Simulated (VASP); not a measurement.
# TePb2Se (R-3m) in VASP: single point with PBEsol

Aim: the single point of TePb2Se with PBEsol.

All numbers are computed with VASP 6.6.1; they aren't measurements. Logs are shortened: lines on timing, memory, paths and dates and some standing lists are left out, and cuts for length are marked.

## (1) The crystal as given

Symmetry: R-3m, No. 166, trigonal system. Conventional cell: a = 4.494 Å, b = 4.494 Å, c = 22.005 Å, α = 90.00°, β = 90.00°, γ = 120.00°. Te (site symmetry -3m) is surrounded by 6 Pb at 3.25 Å. Around Pb (site symmetry 3m) lie 3 Se at 3.11 Å and 3 Te at 3.25 Å. Around Se (site symmetry -3m) lie 6 Pb at 3.11 Å.

The cell comes from a database or a generator and needn't be the stable form of this composition.

## (2) Single point, PBEsol

Input file INCAR:

```
ALGO = Fast ; EDIFF = 1E-7
ENCUT = 520 ; GGA = PS
ISIF = 2 ; ISMEAR = 0
LASPH = T ; LCHARG = T
LELF = T ; LREAL = F
LVHAR = T ; LWAVE = F
NBANDS = 28 ; NELM = 100
PREC = Accurate ; SIGMA = 0.05
```

Input file KPOINTS:

```
k-points
0
Gamma
  9 9 9
```

Input file POSCAR:

```
TePb2Se
1.0
    2.2470990907      1.2973632649      7.3349964561
   -2.2470990907      1.2973632649      7.3349964561
    0.0000000000     -2.5947265298      7.3349964561
Te Pb Se
1 2 1
Direct
    0.5000000000      0.5000000000      0.5000000000
    0.7446973700      0.7446973700      0.7446973700
    0.2553026300      0.2553026300      0.2553026300
    0.0000000000      0.0000000000      0.0000000000
```

Potentials or basis: VASP PAW PBE potentials, release 64 (Te, Pb_d, Se).

Run with:

```console
$ cat potpaw_PBE.64/Te/POTCAR potpaw_PBE.64/Pb_d/POTCAR potpaw_PBE.64/Se/POTCAR > POTCAR
$ mpirun -np 1 vasp_std > vasp.out
```

OUTCAR:

```text
EDIFF = 1E-7
   ENCUT = 520
   GGA = PS
   ISIF = 2
   ISMEAR = 0
   LASPH = T
   LREAL = F
   NELM = 100
   PREC = Accurate

 ion  position               nearest neighbor table
   1  0.500  0.500  0.500-   3 3.25   2 3.25   3 3.25   3 3.25   2 3.25   2 3.25
   2  0.745  0.745  0.745-   4 3.11   4 3.11   4 3.11   1 3.25   1 3.25   1 3.25
   3  0.255  0.255  0.255-   4 3.11   4 3.11   4 3.11   1 3.25   1 3.25   1 3.25
   4  0.000  0.000  0.000-   2 3.11   3 3.11   2 3.11   2 3.11   3 3.11   3 3.11

  LATTYP: Found a trigonal (rhomboedric) cell.
 ALAT       =     7.7804099362
 COS(alpha) =     0.8331717923

  Lattice vectors:

 A1 = (   2.2470990907,   1.2973632649,   7.3349964561)
 A2 = (  -2.2470990907,   1.2973632649,   7.3349964561)
 A3 = (   0.0000000000,  -2.5947265298,   7.3349964561)

Analysis of symmetry for initial positions (statically):
=====================================================================
 Subroutine PRICEL returns:
 Original cell was already a primitive cell.

 Routine SETGRP: Setting up the symmetry group for a
 trigonal (rhombohedral) supercell.

 Subroutine GETGRP returns: Found 12 space group operations
 (whereof 12 operations were pure point group operations)
 out of a pool of 12 trial point group operations.

The static configuration has the point symmetry D_3d.

Analysis of symmetry for dynamics (positions and initial velocities):
=====================================================================
 Subroutine PRICEL returns:
 Original cell was already a primitive cell.

 Routine SETGRP: Setting up the symmetry group for a
 trigonal (rhombohedral) supercell.

 Subroutine GETGRP returns: Found 12 space group operations
 (whereof 12 operations were pure point group operations)
 out of a pool of 12 trial point group operations.

The dynamic configuration has the point symmetry D_3d.

 Subroutine INISYM returns: Found 12 space group operations
 (whereof 12 operations are pure point group operations),
 and found     1 'primitive' translations

----------------------------------------------------------------------------------------

                                     Primitive cell

  volume of cell :     128.3025

  direct lattice vectors                    reciprocal lattice vectors
     2.247099091  1.297363265  7.334996456     0.222509102  0.128465690  0.045444239
    -2.247099091  1.297363265  7.334996456    -0.222509102  0.128465690  0.045444239
     0.000000000 -2.594726530  7.334996456     0.000000000 -0.256931379  0.045444239

  length of vectors
     7.780409936  7.780409936  7.780409936     0.260919360  0.260919360  0.260919360

  position of ions in fractional coordinates (direct lattice)
     0.500000000  0.500000000  0.500000000
     0.744697370  0.744697370  0.744697370
     0.255302630  0.255302630  0.255302630
     0.000000000  0.000000000  0.000000000

  ion indices of the primitive-cell ions
   primitive index   ion index
                 1           1
                 2           2
                 3           3
                 4           4

----------------------------------------------------------------------------------------

 KPOINTS: k-points

Automatic generation of k-mesh.
 Grid dimensions read from file:
 generate k-points for:    9    9    9

 Generating k-lattice:

  Cartesian coordinates                     Fractional coordinates (reciprocal lattice)
     0.024723234  0.014273966  0.005049360     0.111111111  0.000000000 -0.000000000
    -0.024723234  0.014273966  0.005049360     0.000000000  0.111111111 -0.000000000
     0.000000000 -0.028547931  0.005049360    -0.000000000 -0.000000000  0.111111111

  Length of vectors
     0.028991040  0.028991040  0.028991040

  Shift w.r.t. Gamma in fractional coordinates (k-lattice)
     0.000000000  0.000000000  0.000000000

 Subroutine IBZKPT returns following result:
 ===========================================

 Found     85 irreducible k-points:

 Following reciprocal coordinates:
            Coordinates               Weight
  0.000000  0.000000  0.000000      1.000000
  0.111111  0.000000  0.000000      6.000000
  0.222222  0.000000  0.000000      6.000000
  0.333333 -0.000000  0.000000      6.000000
  0.444444  0.000000  0.000000      6.000000
  0.111111  0.111111  0.000000      6.000000
[... 16 lines left out ...]
 -0.333333  0.333333  0.000000      6.000000
  0.444444  0.444444  0.000000      6.000000
 [... further k-points ...]
   k-points           NKPTS =     85   k-points in BZ     NKDIM =     85   number of bands    NBANDS=     28
   number of dos      NEDOS =    301   number of ions     NIONS =      4
   total plane-waves  NPLWV = 216000
   dimension x,y,z NGX =    60 NGY =   60 NGZ =   60
   dimension x,y,z NGXF=   120 NGYF=  120 NGZF=  120
   ions per type =               1   2   1
   NGX,Y,Z   is equivalent  to a cutoff of  12.82, 12.82, 12.82 a.u.
   NGXF,Y,Z  is equivalent  to a cutoff of  25.64, 25.64, 25.64 a.u.
 SYSTEM =  unknown system
   PREC   = accura    normal or accurate (medium, high low for compatibility)
   ISTART =      0    job   : 0-new  1-cont  2-samecut
   ICHARG =      2    charge: 1-file 2-atom 10-const
   ISPIN  =      1    spin polarized calculation?
   LNONCOLLINEAR =      F non collinear calculations
   LSORBIT =      F    spin-orbit coupling
   LASPH  =      T    aspherical Exc in radial PAW
   ENCUT  =  520.0 eV  38.22 Ry    6.18 a.u.  14.47 14.47 14.47*2*pi/ulx,y,z
   NELM   =    100;   NELMIN=  2; NELMDL= -5     # of ELM steps
   EDIFF  = 0.1E-06   stopping-criterion for ELM
   LREAL  =      F    real-space projection
   EDIFFG = 0.1E-05   stopping-criterion for IOM
   NSW    =      0    number of steps for IOM
   IBRION =     -1    ionic relax: 0-MD 1-quasi-New 2-CG
   NFREE  =      0    steps in history (QN), initial steepest desc. (CG)
   ISIF   =      2    stress and relaxation
   ISYM   =      2    0-nonsym 1-usesym 2-fastsym
   POTIM  = 0.5000    time-step for ionic-motion
   TEBEG  =    0.0;   TEEND  =   0.0 temperature during run
   PSTRESS=    0.0 pullay stress
   NELECT =      40.0000    total number of electrons
   NUPDOWN=      -1.0000    fix difference up-down
   EMIN   =  10.00;   EMAX   =-10.00  energy-range for DOS
   EFERMI =   0.00;   METHOD = LEGACY
   ISMEAR =     0;   SIGMA  =   0.05  broadening in eV -4-tet -1-fermi 0-gaus
   EFERMI_NEDOS =   21; number of points for ismear=-14 and -15
   IALGO  =     68    algorithm
   IMIX   =      4    mixing-type and parameters
     AMIX     =   0.40;   BMIX     =  1.00
     AMIX_MAG =   1.60;   BMIX_MAG =  1.00
  volume/ion in A,a.u.               =      32.08       216.46
  Fermi-wavevector in a.u.,A,eV,Ry     =   1.110069  2.097726 16.765812  1.232252
  Thomas-Fermi vector in A             =   2.246616
   LORBIT       =      0    0 simple, 1 ext, 2 COOP (PROOUT), +10 PAW based schemes
   GGA     = PS    functional components
   LHFCALC =     F    Hartree Fock is set to
   AEXX    =    0.0000 exact exchange contribution
   IVDW    =     0    specifies the selected vdW correction
   LEPSILON=     F    determine dielectric tensor
   LRPA    =     F    only Hartree local field effects (RPA)
 non-spin polarized calculation
 RMM-DIIS sequential band-by-band and
 Gauss-broadening in eV      SIGMA  =   0.05
  energy-cutoff  :      520.00
  volume of cell :      128.30
 maximum number of plane-waves:      3481
 NGX is ok and might be reduce to    60
   NGX = 29   NGY = 29   NGZ = 29

 number of electron      39.9999999 magnetization

 Free energy of the ion-electron system (eV)
  ---------------------------------------------------
  ext. energy  EPLUGINS =         0.00000000
  ---------------------------------------------------
  free energy    TOTEN  =       -17.12363568 eV

  energy without entropy =      -17.12363568  energy(sigma->0) =      -17.12363568

 E-fermi :   5.0590     XC(G=0):  -9.4639

 val. band max:        4.8255698452   @ k =   0.0000   0.0000   0.0000
 cond. band min:       5.4036781548   @ k =   0.0000   0.0000   0.0000
 fundamental gap:      0.5781083096
 Fermi energy:         5.0589912651

 k-point     1 :       0.0000    0.0000    0.0000
  band No.  band energies     occupation
      1     -11.8045      2.00000
      2     -11.8045      2.00000
      3     -11.7879      2.00000
      4     -11.7879      2.00000
      5     -11.7846      2.00000
      6     -11.7846      2.00000
[... 20 lines left out ...]
     27      10.9371      0.00000
     28      10.9987      0.00000

 k-point     2 :       0.1111    0.0000    0.0000
  band No.  band energies     occupation
      1     -11.8099      2.00000
      2     -11.8020      2.00000
      3     -11.7905      2.00000
      4     -11.7882      2.00000
      5     -11.7856      2.00000
      6     -11.7822      2.00000
[... 20 lines left out ...]
     27      10.5772      0.00000
     28      11.3380      0.00000

 k-point     3 :       0.2222    0.0000    0.0000
  band No.  band energies     occupation
      1     -11.8236      2.00000
      2     -11.7986      2.00000
      3     -11.7966      2.00000
      4     -11.7882      2.00000
      5     -11.7874      2.00000
      6     -11.7773      2.00000
[... 20 lines left out ...]
     27      10.1529      0.00000
     28      12.0740      0.00000

 k-point     4 :       0.3333   -0.0000    0.0000
  band No.  band energies     occupation
      1     -11.8378      2.00000
      2     -11.8102      2.00000
      3     -11.7940      2.00000
      4     -11.7888      2.00000
      5     -11.7859      2.00000
      6     -11.7776      2.00000
[... 578 lines left out ...]
     27      10.3658      0.00000
     28      11.7293      0.00000

 k-point    23 :      -0.3333    0.3333    0.0000
  band No.  band energies     occupation
      1     -11.8464      2.00000
      2     -11.8227      2.00000
      3     -11.7947      2.00000
      4     -11.7868      2.00000
      5     -11.7796      2.00000
      6     -11.7766      2.00000
[... 20 lines left out ...]
     27      11.2245      0.00000
     28      11.8424      0.00000

 k-point    24 :       0.4444    0.4444    0.0000
  band No.  band energies     occupation
      1     -11.8658      2.00000
      2     -11.8052      2.00000
      3     -11.8027      2.00000
      4     -11.7968      2.00000
      5     -11.7818      2.00000
      6     -11.7743      2.00000
[... 20 lines left out ...]
     27      10.8039      0.00000
     28      12.9820      0.00000

 [... further k-points ...]

------------------------ aborting loop because EDIFF is reached ----------------------------------------

  FORCE on cell =-STRESS in cart. coord.  units (eV):
  Direction    XX          YY          ZZ          XY          YZ          ZX
  --------------------------------------------------------------------------------------
  -------------------------------------------------------------------------------------
  Total       -1.4451389     -1.4451389     -1.4292518      0.0000000      0.0000000      0.0000000
  in kB      -18.0461767    -18.0461767    -17.8477866      0.0000000      0.0000000      0.0000000
  external PRESSURE =     -17.9800466 kB  Pullay stress =       0.0000000 kB

 VOLUME and BASIS-vectors are now :
 -----------------------------------------------------------------------------
  energy-cutoff  :      520.00
  volume of cell :      128.30
      direct lattice vectors                 reciprocal lattice vectors
     2.247099091  1.297363265  7.334996456     0.222509102  0.128465690  0.045444239
    -2.247099091  1.297363265  7.334996456    -0.222509102  0.128465690  0.045444239
     0.000000000 -2.594726530  7.334996456     0.000000000 -0.256931379  0.045444239

 POSITION                                       TOTAL-FORCE (eV/Angst)
 -----------------------------------------------------------------------------------
      0.00000      0.00000     11.00249         0.000000     -0.000000      0.000000
      0.00000      0.00000     16.38706        -0.000000     -0.000000     -0.019314
      0.00000      0.00000      5.61793        -0.000000      0.000000      0.019314
      0.00000      0.00000      0.00000        -0.000000     -0.000000      0.000000
 -----------------------------------------------------------------------------------
    total drift:                               -0.000000      0.000000     -0.000000

  FREE ENERGIE OF THE ION-ELECTRON SYSTEM (eV)
  ---------------------------------------------------
  free  energy   TOTEN  =       -17.1236356778 eV

  energy  without entropy=      -17.1236356778  energy(sigma->0) =      -17.12363568
```

Run time: 13 min. Hardware: 1 thread of Intel Xeon Platinum 8488C (Sapphire Rapids), shared host; peak memory 0.68 GiB.

What came out:

| Item | Value |
| --- | --- |
| Free energy | -17.1236 eV |
| Pressure | -1.8 GPa |
| Largest force | 0.019 eV/Å |
| Band gap on the k mesh | 0.58 eV, direct |

Forces on the atoms (eV/Å):
```
Te   0.000  0.000  0.000
Pb   0.000  0.000 -0.019
Pb   0.000  0.000  0.019
Se   0.000  0.000  0.000
```

Levels at points of the mesh, in eV from the valence-band top:
```
           k point  band 17  band 18  band 19  band 20  band 21  band 22  band 23  band 24
(0.00, 0.00, 0.00)    -1.43    -0.78    -0.78     0.00     0.58     1.52     1.52     4.33
```

Caveat: the PAW data sets were made with another functional, which shifts forces and pressure a little; spin-orbit coupling is left out, which as a rule narrows the gap of such compounds by several tenths of an eV; an odd mesh through Γ misses points on the zone boundary, where band edges often lie.
